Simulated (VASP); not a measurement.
# GaN (Cc) in VASP: single point with PBE

Aim: the single point of GaN with PBE.

Everything below comes from runs of VASP 6.6.1. Logs are shortened: lines on timing, memory, paths and dates and some standing lists are left out, and cuts for length are marked.

## (1) The cell of the first run

Symmetry: Cc, No. 9, monoclinic system. Conventional cell: a = 3.218 Å, b = 5.574 Å, c = 5.281 Å, α = 90.00°, β = 96.84°, γ = 90.00°. Ga (site symmetry 1) has 4 N at 1.95 to 2.00 Å within 2.6 Å. N (site symmetry 1) has 4 Ga at 1.95 to 2.00 Å within 2.6 Å.

## (2) Single point, PBE (shear of c along a, cell held: +12.0 %, then relaxed in part)

INCAR

```
PREC = Accurate ; ENCUT = 520
EDIFF = 1E-7 ; ISMEAR = 0
SIGMA = 0.02 ; LREAL = False
LASPH = True ; NELM = 60
ALGO = Normal ; ISIF = 2
LWAVE = False ; LCHARG = False
GGA = PE ; NBANDS = 26
```

KPOINTS

```
regular mesh
0
Gamma
  12 12 6
```

POSCAR

```
GaN
1.0
    3.2183708182      0.0000000000      0.0000000000
   -1.6091854091      2.7871908873      0.0000000000
    0.6291802122      0.0000000000      5.2431684352
Ga N
2 2
Direct
    0.6596123753      0.3339412991      0.5000786960
    0.3256710762      0.6660587009      1.0000786960
    0.6719240388      0.3291315292      0.8749213040
    0.3427925096      0.6708684708      0.3749213040
```

Potentials or basis: VASP PAW PBE potentials, release 64 (Ga_d, N).

The run is started by

```
$ cat potpaw_PBE.64/Ga_d/POTCAR potpaw_PBE.64/N/POTCAR > POTCAR
$ mpirun -np 1 vasp_std > vasp.out
```

OUTCAR:

```text
PREC = Accurate
   ENCUT = 520
   EDIFF = 1E-7
   ISMEAR = 0
   LREAL = False
   LASPH = True
   NELM = 60
   ISIF = 2
   GGA = PE

 ion  position               nearest neighbor table
   1  0.660  0.334  0.500-   4 1.95   4 1.96   3 1.99   4 2.00
   2  0.326  0.666  0.000-   3 1.95   3 1.96   4 1.99   3 2.00
   3  0.672  0.329  0.875-   2 1.95   2 1.96   1 1.99   2 2.00
   4  0.343  0.671  0.375-   1 1.95   1 1.96   2 1.99   1 2.00

  LATTYP: Found a base centered monoclinic cell.
 ALAT       =     3.2183708182
 B/A-ratio  =     1.7320508075
 C/A-ratio  =     1.6408253160
 COS(beta)  =    -0.1191452206

  Lattice vectors:

 A1 = (  -1.6091854091,   2.7871908873,   0.0000000000)
 A2 = (  -1.6091854091,  -2.7871908873,   0.0000000000)
 A3 = (   0.6291802122,   0.0000000000,   5.2431684352)

Analysis of symmetry for initial positions (statically):
=====================================================================
 Subroutine PRICEL returns:
 Original cell was already a primitive cell.

 Routine SETGRP: Setting up the symmetry group for a
 base centered monoclinic supercell.

 Subroutine GETGRP returns: Found  2 space group operations
 (whereof  1 operations were pure point group operations)
 out of a pool of  4 trial point group operations.

The static configuration has the point symmetry C_1 .
 The point group associated with its full space group is C_1h.

Analysis of symmetry for dynamics (positions and initial velocities):
=====================================================================
 Subroutine PRICEL returns:
 Original cell was already a primitive cell.

 Routine SETGRP: Setting up the symmetry group for a
 base centered monoclinic supercell.

 Subroutine GETGRP returns: Found  2 space group operations
 (whereof  1 operations were pure point group operations)
 out of a pool of  4 trial point group operations.

The dynamic configuration has the point symmetry C_1 .
 The point group associated with its full space group is C_1h.

 Subroutine INISYM returns: Found  2 space group operations
 (whereof  1 operations are pure point group operations),
 and found     1 'primitive' translations

----------------------------------------------------------------------------------------

                                     Primitive cell

  volume of cell :      47.0323
[... 85 lines left out ...]
   ISTART =      0    job   : 0-new  1-cont  2-samecut
   ICHARG =      2    charge: 1-file 2-atom 10-const
   ISPIN  =      1    spin polarized calculation?
   LNONCOLLINEAR =      F non collinear calculations
   LSORBIT =      F    spin-orbit coupling
   LASPH  =      T    aspherical Exc in radial PAW
   ENCUT  =  520.0 eV  38.22 Ry    6.18 a.u.   5.98  5.98  9.82*2*pi/ulx,y,z
   NELM   =     60;   NELMIN=  2; NELMDL= -5     # of ELM steps
   EDIFF  = 0.1E-06   stopping-criterion for ELM
   LREAL  =      F    real-space projection
   EDIFFG = 0.1E-05   stopping-criterion for IOM
   NSW    =      0    number of steps for IOM
   IBRION =     -1    ionic relax: 0-MD 1-quasi-New 2-CG
   NFREE  =      0    steps in history (QN), initial steepest desc. (CG)
   ISIF   =      2    stress and relaxation
   ISYM   =      2    0-nonsym 1-usesym 2-fastsym
   POTIM  = 0.5000    time-step for ionic-motion
   TEBEG  =    0.0;   TEEND  =   0.0 temperature during run
   PSTRESS=    0.0 pullay stress
   NELECT =      36.0000    total number of electrons
   NUPDOWN=      -1.0000    fix difference up-down
   EMIN   =  10.00;   EMAX   =-10.00  energy-range for DOS
   EFERMI =   0.00;   METHOD = LEGACY
   ISMEAR =     0;   SIGMA  =   0.02  broadening in eV -4-tet -1-fermi 0-gaus
   EFERMI_NEDOS =   21; number of points for ismear=-14 and -15
   IALGO  =     38    algorithm
   IMIX   =      4    mixing-type and parameters
     AMIX     =   0.40;   BMIX     =  1.00
     AMIX_MAG =   1.60;   BMIX_MAG =  1.00
  volume/ion in A,a.u.               =      11.76        79.35
  Fermi-wavevector in a.u.,A,eV,Ry     =   1.497534  2.829930 30.512550  2.242609
  Thomas-Fermi vector in A             =   2.609410
   LORBIT       =      0    0 simple, 1 ext, 2 COOP (PROOUT), +10 PAW based schemes
   GGA     = PE    functional components
   LHFCALC =     F    Hartree Fock is set to
   AEXX    =    0.0000 exact exchange contribution
   IVDW    =     0    specifies the selected vdW correction
   LEPSILON=     F    determine dielectric tensor
   LRPA    =     F    only Hartree local field effects (RPA)
 non-spin polarized calculation
 Gauss-broadening in eV      SIGMA  =   0.02
  energy-cutoff  :      520.00
  volume of cell :       47.03
 maximum number of plane-waves:      1287
   NGX = 11   NGY = 11   NGZ = 19

 number of electron      35.9999982 magnetization

 Free energy of the ion-electron system (eV)
  ---------------------------------------------------
  ext. energy  EPLUGINS =         0.00000000
  ---------------------------------------------------
  free energy    TOTEN  =       -24.14331738 eV

  energy without entropy =      -24.14331738  energy(sigma->0) =      -24.14331738

 E-fermi :   5.4455     XC(G=0): -11.5291

 val. band max:        5.3020246932   @ k =   0.0000   0.0000   0.0000
 cond. band min:       6.5887263613   @ k =   0.0000   0.0000   0.0000
 fundamental gap:      1.2867016681
 Fermi energy:         5.4455418074

 k-point     1 :       0.0000    0.0000    0.0000
  band No.  band energies     occupation
      1     -10.7074      2.00000
      2      -9.8734      2.00000
      3      -8.4638      2.00000
      4      -8.4319      2.00000
      5      -8.4008      2.00000
      6      -8.3618      2.00000
[... 685 lines left out ...]
     25      17.4593      0.00000
     26      17.6931      0.00000

 [... further k-points ...]
[... 5 lines left out ...]
  --------------------------------------------------------------------------------------
  -------------------------------------------------------------------------------------
  Total       -0.6294541      0.1657052      0.2288100      0.0000000      0.0000000     -3.0068977
  in kB      -21.4426309      5.6448186      7.7945140      0.0000000      0.0000000   -102.4312875
  external PRESSURE =      -2.6677661 kB  Pullay stress =       0.0000000 kB

 VOLUME and BASIS-vectors are now :
 -----------------------------------------------------------------------------
  energy-cutoff  :      520.00
  volume of cell :       47.03
      direct lattice vectors                 reciprocal lattice vectors
     3.218370818  0.000000000  0.000000000     0.310716215  0.179392091 -0.037285946
    -1.609185409  2.787190887  0.000000000     0.000000000  0.358784181  0.000000000
     0.629180212  0.000000000  5.243168435     0.000000000  0.000000000  0.190724371

 POSITION                                       TOTAL-FORCE (eV/Angst)
 -----------------------------------------------------------------------------------
      1.90014      0.93076      2.62200        -0.002139     -0.004572     -0.000615
     -0.02363      1.85643      0.00041        -0.002139      0.004572     -0.000615
      2.18335      0.91735      4.58736         0.002139     -0.004113      0.000615
      0.25957      1.86984      1.96578         0.002139      0.004113      0.000615
 -----------------------------------------------------------------------------------
    total drift:                               -0.001436     -0.000002     -0.000524

  FREE ENERGIE OF THE ION-ELECTRON SYSTEM (eV)
  ---------------------------------------------------
  free  energy   TOTEN  =       -24.1433173802 eV

  energy  without entropy=      -24.1433173802  energy(sigma->0) =      -24.14331738
```

It took 3.2 min on 1 thread of Intel Xeon Platinum 8488C (Sapphire Rapids), shared host; peak memory 0.35 GiB.

Results:

- Free energy: -24.1433 eV
- Pressure: -0.3 GPa
- Largest force: 0.005 eV/Å
- Band gap on the k mesh: 1.29 eV, direct

Forces in eV/Å, atoms in the order of the input:
```
Ga  -0.002 -0.005 -0.001
Ga  -0.002  0.005 -0.001
N    0.002 -0.004  0.001
N    0.002  0.004  0.001
```

Stress tensor (GPa, compression positive):
```
 -2.14   0.00 -10.24
  0.00   0.56   0.00
-10.24   0.00   0.78
```

Caveat: the cell differs from its parent crystal (shear of c along a, cell held: +12.0 %, then relaxed in part).
